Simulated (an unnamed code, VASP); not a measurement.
# Cross-check of BeTe between VASP and the unnamed code, part 2 of 2

Aim: how closely do two programs agree when they are given the same cell, functional and k mesh? The cell is taken from a series of VASP runs on this material, whose earlier steps may have relaxed, scaled or displaced it; both programs get it as it stands.

VASP 6.6.1 and the unnamed code.

So far: The starting structure; the unnamed code: band structure, HSE06.

**3. VASP: band structure, HSE06**

Level of this step: HSE06; plane waves and PAW (Te, Be) (VASP).

The same cell, functional, mesh and smearing now go to VASP, with its own data sets and cutoff.

Lines of VASP's logs that name or quote its potential files are left out.

The run reads the wave functions of an earlier VASP run, which isn't shown here.

INCAR

```
SYSTEM = BeTe
PREC = Accurate
ENCUT = 350
EDIFF = 1E-06
NELM = 100
ISMEAR = 0
SIGMA = 0.03
LREAL = .FALSE.
ALGO = Normal
LHFCALC = .TRUE.
AEXX = 0.25
GGA = PE
HFSCREEN = 0.2
LASPH = .TRUE.
NBANDS = 10
PRECFOCK = Fast
LORBIT = 11
LWAVE = .FALSE.
LCHARG = .FALSE.
KPAR = 4
```

POSCAR

```
BeTe
1.0
    0.0000000000      2.7700000000      2.7700000000
    2.7700000000      0.0000000000      2.7700000000
    2.7700000000      2.7700000000      0.0000000000
Te Be
1 1
Direct
    0.7500000000      0.7500000000      0.7500000000
    0.0000000000      0.0000000000      0.0000000000
```

KPOINTS

```
Automatic mesh
0
Gamma
5 5 5
0 0 0
```

KPOINTS_OPT

```
Line mode
10
Line-mode
Reciprocal
  0.00000000   0.00000000   0.00000000 GAMMA
  0.50000000   0.00000000   0.50000000 X

  0.50000000   0.00000000   0.50000000 X
  0.50000000   0.25000000   0.75000000 W

  0.50000000   0.25000000   0.75000000 W
  0.37500000   0.37500000   0.75000000 K

  0.37500000   0.37500000   0.75000000 K
  0.00000000   0.00000000   0.00000000 GAMMA

  0.00000000   0.00000000   0.00000000 GAMMA
  0.50000000   0.50000000   0.50000000 L

  0.50000000   0.50000000   0.50000000 L
  0.62500000   0.25000000   0.62500000 U

  0.62500000   0.25000000   0.62500000 U
  0.50000000   0.25000000   0.75000000 W

  0.50000000   0.25000000   0.75000000 W
  0.50000000   0.50000000   0.50000000 L

  0.50000000   0.50000000   0.50000000 L
  0.37500000   0.37500000   0.75000000 K

  0.62500000   0.25000000   0.62500000 U
  0.50000000   0.00000000   0.50000000 X
```

PAW data sets: Te and Be (PBE family, release 64).

The run is started by

```sh
> mpirun -np 4 vasp_std
```

Numbers of over 12 decimals in the logs are rounded to 6 here.

What it wrote:

```text
[banner, memory and clock lines left out]
running    4 mpi-ranks, on    1 nodes
 distrk:  each k-point on    1 cores,    4 groups
 distr:  one band on    1 cores,    1 groups

 POSCAR found type information on POSCAR TeBe
 POSCAR found :  2 types and       2 ions
 LDA part: xc-table for (Slater+PW92), standard interpolation
 found WAVECAR, reading the header
 POSCAR, INCAR and KPOINTS ok, starting setup
 FFT: planning ... GRIDC
 FFT: planning ... GRID_SOFT
 FFT: planning ... GRID
 reading WAVECAR
 the WAVECAR file was read successfully
 initial charge from wavefunction
 entering main loop
       N       E                     dE             d eps       ncg     rms          rms(c)
DAV:   1    -0.873178929580E+01   -0.87318E+01   -0.13005E+00   210   0.775E+00    0.110E+01
DAV:   2    -0.873743049392E+01   -0.56412E-02   -0.14710E-02   224   0.989E-01    0.708E+00
DAV:   3    -0.873694796570E+01    0.48253E-03   -0.49342E-04   252   0.148E-01    0.428E+00
DAV:   4    -0.873677468405E+01    0.17328E-03   -0.92391E-05   224   0.604E-02    0.254E+00
DAV:   5    -0.873672584634E+01    0.48838E-04   -0.28997E-05   258   0.338E-02    0.150E+00
DAV:   6    -0.873671523885E+01    0.10607E-04   -0.94378E-06   258   0.196E-02    0.891E-01
DAV:   7    -0.873671497391E+01    0.26494E-06   -0.33927E-06   248   0.119E-02
   1 F= -.87367150E+01 E0= -.87367150E+01  d E =-.756129E-19
 Start KPOINTS_OPT (optional k-point list driver)
k-point batch [1-10\100]
       N       E                     dE             ncg
DAV:   1     0.275182976283E+03   -0.10784E+04      200
DAV:   2     0.430535118337E+02   -0.23213E+03      278
DAV:   3     0.265629318738E+02   -0.16491E+02      282
DAV:   4     0.264019756896E+02   -0.16096E+00      272
DAV:   5     0.264003644885E+02   -0.16112E-02      274
DAV:   6     0.264003391374E+02   -0.25351E-04      274
DAV:   7     0.264003381948E+02   -0.94269E-06      262
[...]
k-point batch [91-100\100]
       N       E                     dE             ncg
DAV:   1     0.152110891042E+03   -0.23561E+04      200
DAV:   2    -0.538501876490E+02   -0.20596E+03      268
DAV:   3    -0.650438244671E+02   -0.11194E+02      304
DAV:   4    -0.651883172794E+02   -0.14449E+00      290
DAV:   5    -0.651892823182E+02   -0.96504E-03      312
DAV:   6    -0.651892851799E+02   -0.28617E-05      310
DAV:   7    -0.651892852155E+02   -0.35577E-07      306
```

OUTCAR, selected parts (step 3):

```text
ion  position               nearest neighbor table
   1  0.750  0.750  0.750-   2 2.40   2 2.40   2 2.40   2 2.40
   2  0.000  0.000  0.000-   1 2.40   1 2.40   1 2.40   1 2.40

  LATTYP: Found a face centered cubic cell.
 ALAT       =     5.5400000000

 Subroutine GETGRP returns: Found 24 space group operations
 (whereof 24 operations were pure point group operations)

The static configuration has the point symmetry T_d .

 Found     10 irreducible k-points:

   k-points           NKPTS =     10   k-points in BZ     NKDIM =    125   number of bands    NBANDS=     10

   dimension x,y,z NGX =    24 NGY =   24 NGZ =   24
   dimension x,y,z NGXF=    48 NGYF=   48 NGZF=   48

   ENCUT  =  350.0 eV  25.72 Ry    5.07 a.u.   5.98  5.98  5.98*2*pi/ulx,y,z

   NELECT =       8.0000    total number of electrons

 k-points in reciprocal lattice and weights: Automatic mesh
   0.00000000  0.00000000  0.00000000       0.008
   0.20000000  0.00000000  0.00000000       0.064
   0.40000000  0.00000000  0.00000000       0.064
   0.20000000  0.20000000  0.00000000       0.048
   0.40000000  0.20000000  0.00000000       0.192
  -0.40000000  0.20000000  0.00000000       0.192
  -0.20000000  0.20000000  0.00000000       0.096
   0.40000000  0.40000000  0.00000000       0.048
  -0.40000000  0.40000000  0.00000000       0.096
  -0.40000000  0.40000000  0.20000000       0.192

  exchange ACFDT corr.  =         0.00000000  see jH, gK, PRB 81, 115126

 average (electrostatic) potential at core
       1 -84.4806       2 -32.3764

 E-fermi :   5.3603

 k-point     1 :       0.0000    0.0000    0.0000
  band No.  band energies     occupation
      1      -8.6385      2.00000
      2       5.1798      2.00000
      3       5.1798      2.00000
      4       5.1798      2.00000
      5       9.6237      0.00000
      6       9.6237      0.00000
      7       9.6237      0.00000
      8      10.1698      0.00000
      9      14.6581      0.00000
    ...

 k-point     2 :       0.2000    0.0000    0.0000
  band No.  band energies     occupation
      1      -8.1985      2.00000
      2       2.2977      2.00000
      3       4.6054      2.00000
      4       4.6054      2.00000
      5       9.5016      0.00000
      6      10.4074      0.00000
      7      10.4074      0.00000
      8      12.8006      0.00000
      9      15.2200      0.00000
    ...

 k-point     3 :       0.4000    0.0000    0.0000
  band No.  band energies     occupation
      1      -7.2152      2.00000
      2      -0.7757      2.00000
      3       3.9544      2.00000
      4       3.9544      2.00000
      5       9.2109      0.00000
      6      10.6867      0.00000
      7      10.6867      0.00000
      8      14.0987      0.00000
      9      16.6999      0.00000
    ...

  energy-cutoff  :      350.00
  volume of cell :       42.51
      direct lattice vectors                 reciprocal lattice vectors
     0.000000000  2.770000000  2.770000000    -0.180505415  0.180505415  0.180505415
     2.770000000  0.000000000  2.770000000     0.180505415 -0.180505415  0.180505415
     2.770000000  2.770000000  0.000000000     0.180505415  0.180505415 -0.180505415

 POSITION                                       TOTAL-FORCE (eV/Angst)
 -----------------------------------------------------------------------------------
      4.15500      4.15500      4.15500        -0.000000     -0.000000     -0.000000
      0.00000      0.00000      0.00000         0.000000      0.000000      0.000000
 -----------------------------------------------------------------------------------
    total drift:                               -0.000003     -0.000007     -0.000002

  FREE ENERGIE OF THE ION-ELECTRON SYSTEM (eV)
  ---------------------------------------------------
  free  energy   TOTEN  =        -8.7367149739 eV

  energy  without entropy=       -8.7367149739  energy(sigma->0) =       -8.73671497

 total charge
# of ion       s       p       d       tot
------------------------------------------
    1        1.295   2.340   0.037   3.673
    2        0.378   0.607   0.000   0.985
--------------------------------------------------
tot          1.673   2.947   0.037   4.658

[... 3 further parts left out ...]
```

**4. Side by side**

Known differences besides the potentials themselves: exact exchange at q = 0 is treated differently, which shows on coarse meshes; VASP keeps PBE cores, the unnamed code makes them for the functional; the data sets hold 18 valence electrons in the unnamed code (default PAW (the set named soft_2) files) and 8 in VASP; the cutoff is 420 eV in the unnamed code and 350 eV in VASP; VASP takes a coarser grid for exact exchange (PRECFOCK = Fast). Total energies have different zeros and are not compared.

The two programs side by side:

| quantity | unnamed code | VASP | difference |
| --- | --- | --- | --- |
| gap over the path points (eV) | 2.551 | 2.525 | +0.026 |

Levels at points of the path, from each program's valence-band top (eV; 3 filled, then empty):

| k (reciprocal lattice) | unnamed code | VASP |
| --- | --- | --- |
| 0.000 0.000 0.000 | 0.00 0.00 0.00 4.45 4.45 4.45 | 0.00 0.00 0.00 4.44 4.44 4.44 |
| 0.500 0.000 0.500 | -5.95 -3.08 -3.08 2.55 3.32 11.47 | -5.96 -3.09 -3.09 2.52 3.32 11.44 |
| 0.500 0.222 0.722 | -5.35 -4.25 -3.71 5.70 6.16 7.23 | -5.36 -4.26 -3.71 5.68 6.14 7.17 |
| 0.403 0.347 0.750 | -5.51 -4.50 -2.73 3.59 6.26 8.93 | -5.52 -4.50 -2.73 3.57 6.24 8.90 |
| 0.125 0.125 0.250 | -2.56 -1.47 -0.31 4.96 4.97 5.42 | -2.58 -1.47 -0.31 4.88 4.97 5.42 |
| 0.278 0.278 0.278 | -4.27 -0.88 -0.88 4.26 5.49 5.49 | -4.28 -0.88 -0.88 4.18 5.48 5.48 |
| 0.556 0.389 0.556 | -6.16 -2.80 -1.78 4.33 6.19 6.58 | -6.16 -2.81 -1.78 4.29 6.14 6.57 |
| 0.583 0.250 0.667 | -5.49 -4.47 -2.88 3.84 6.28 8.62 | -5.50 -4.48 -2.88 3.82 6.26 8.58 |
| 0.500 0.306 0.694 | -5.43 -4.31 -3.19 5.57 6.03 7.58 | -5.44 -4.32 -3.19 5.56 5.99 7.54 |
| 0.486 0.486 0.528 | -6.44 -1.44 -1.35 4.18 5.43 5.55 | -6.45 -1.45 -1.35 4.10 5.43 5.54 |

Among the levels compared at these points, filled levels agree within 19 meV and empty ones within 81 meV.

**5. What came out**

```yaml
difference_in_gap_over_the_path_points_band_structure_hse06: 0.026 eV
```

What this shows: The difference in gap over the path points is 0.026 eV (band structure, HSE06), within the 0.08 eV picked in this series as the mark of a large difference. How closely two codes agree says nothing of how well the functional describes the real material.

[Lines on the potential files, build, host, timing and source positions are cut from VASP's logs without a mark.]

[Logs are printed without paths, hosts, clocks, repeated set-up lines and the standing remarks that a program may print on its own settings, such as how far it seeks lower states.]

[Hosts, paths, dates, database ids (printed as entryN), source tags and the programs' standing remarks are cut or masked in the printed files.]
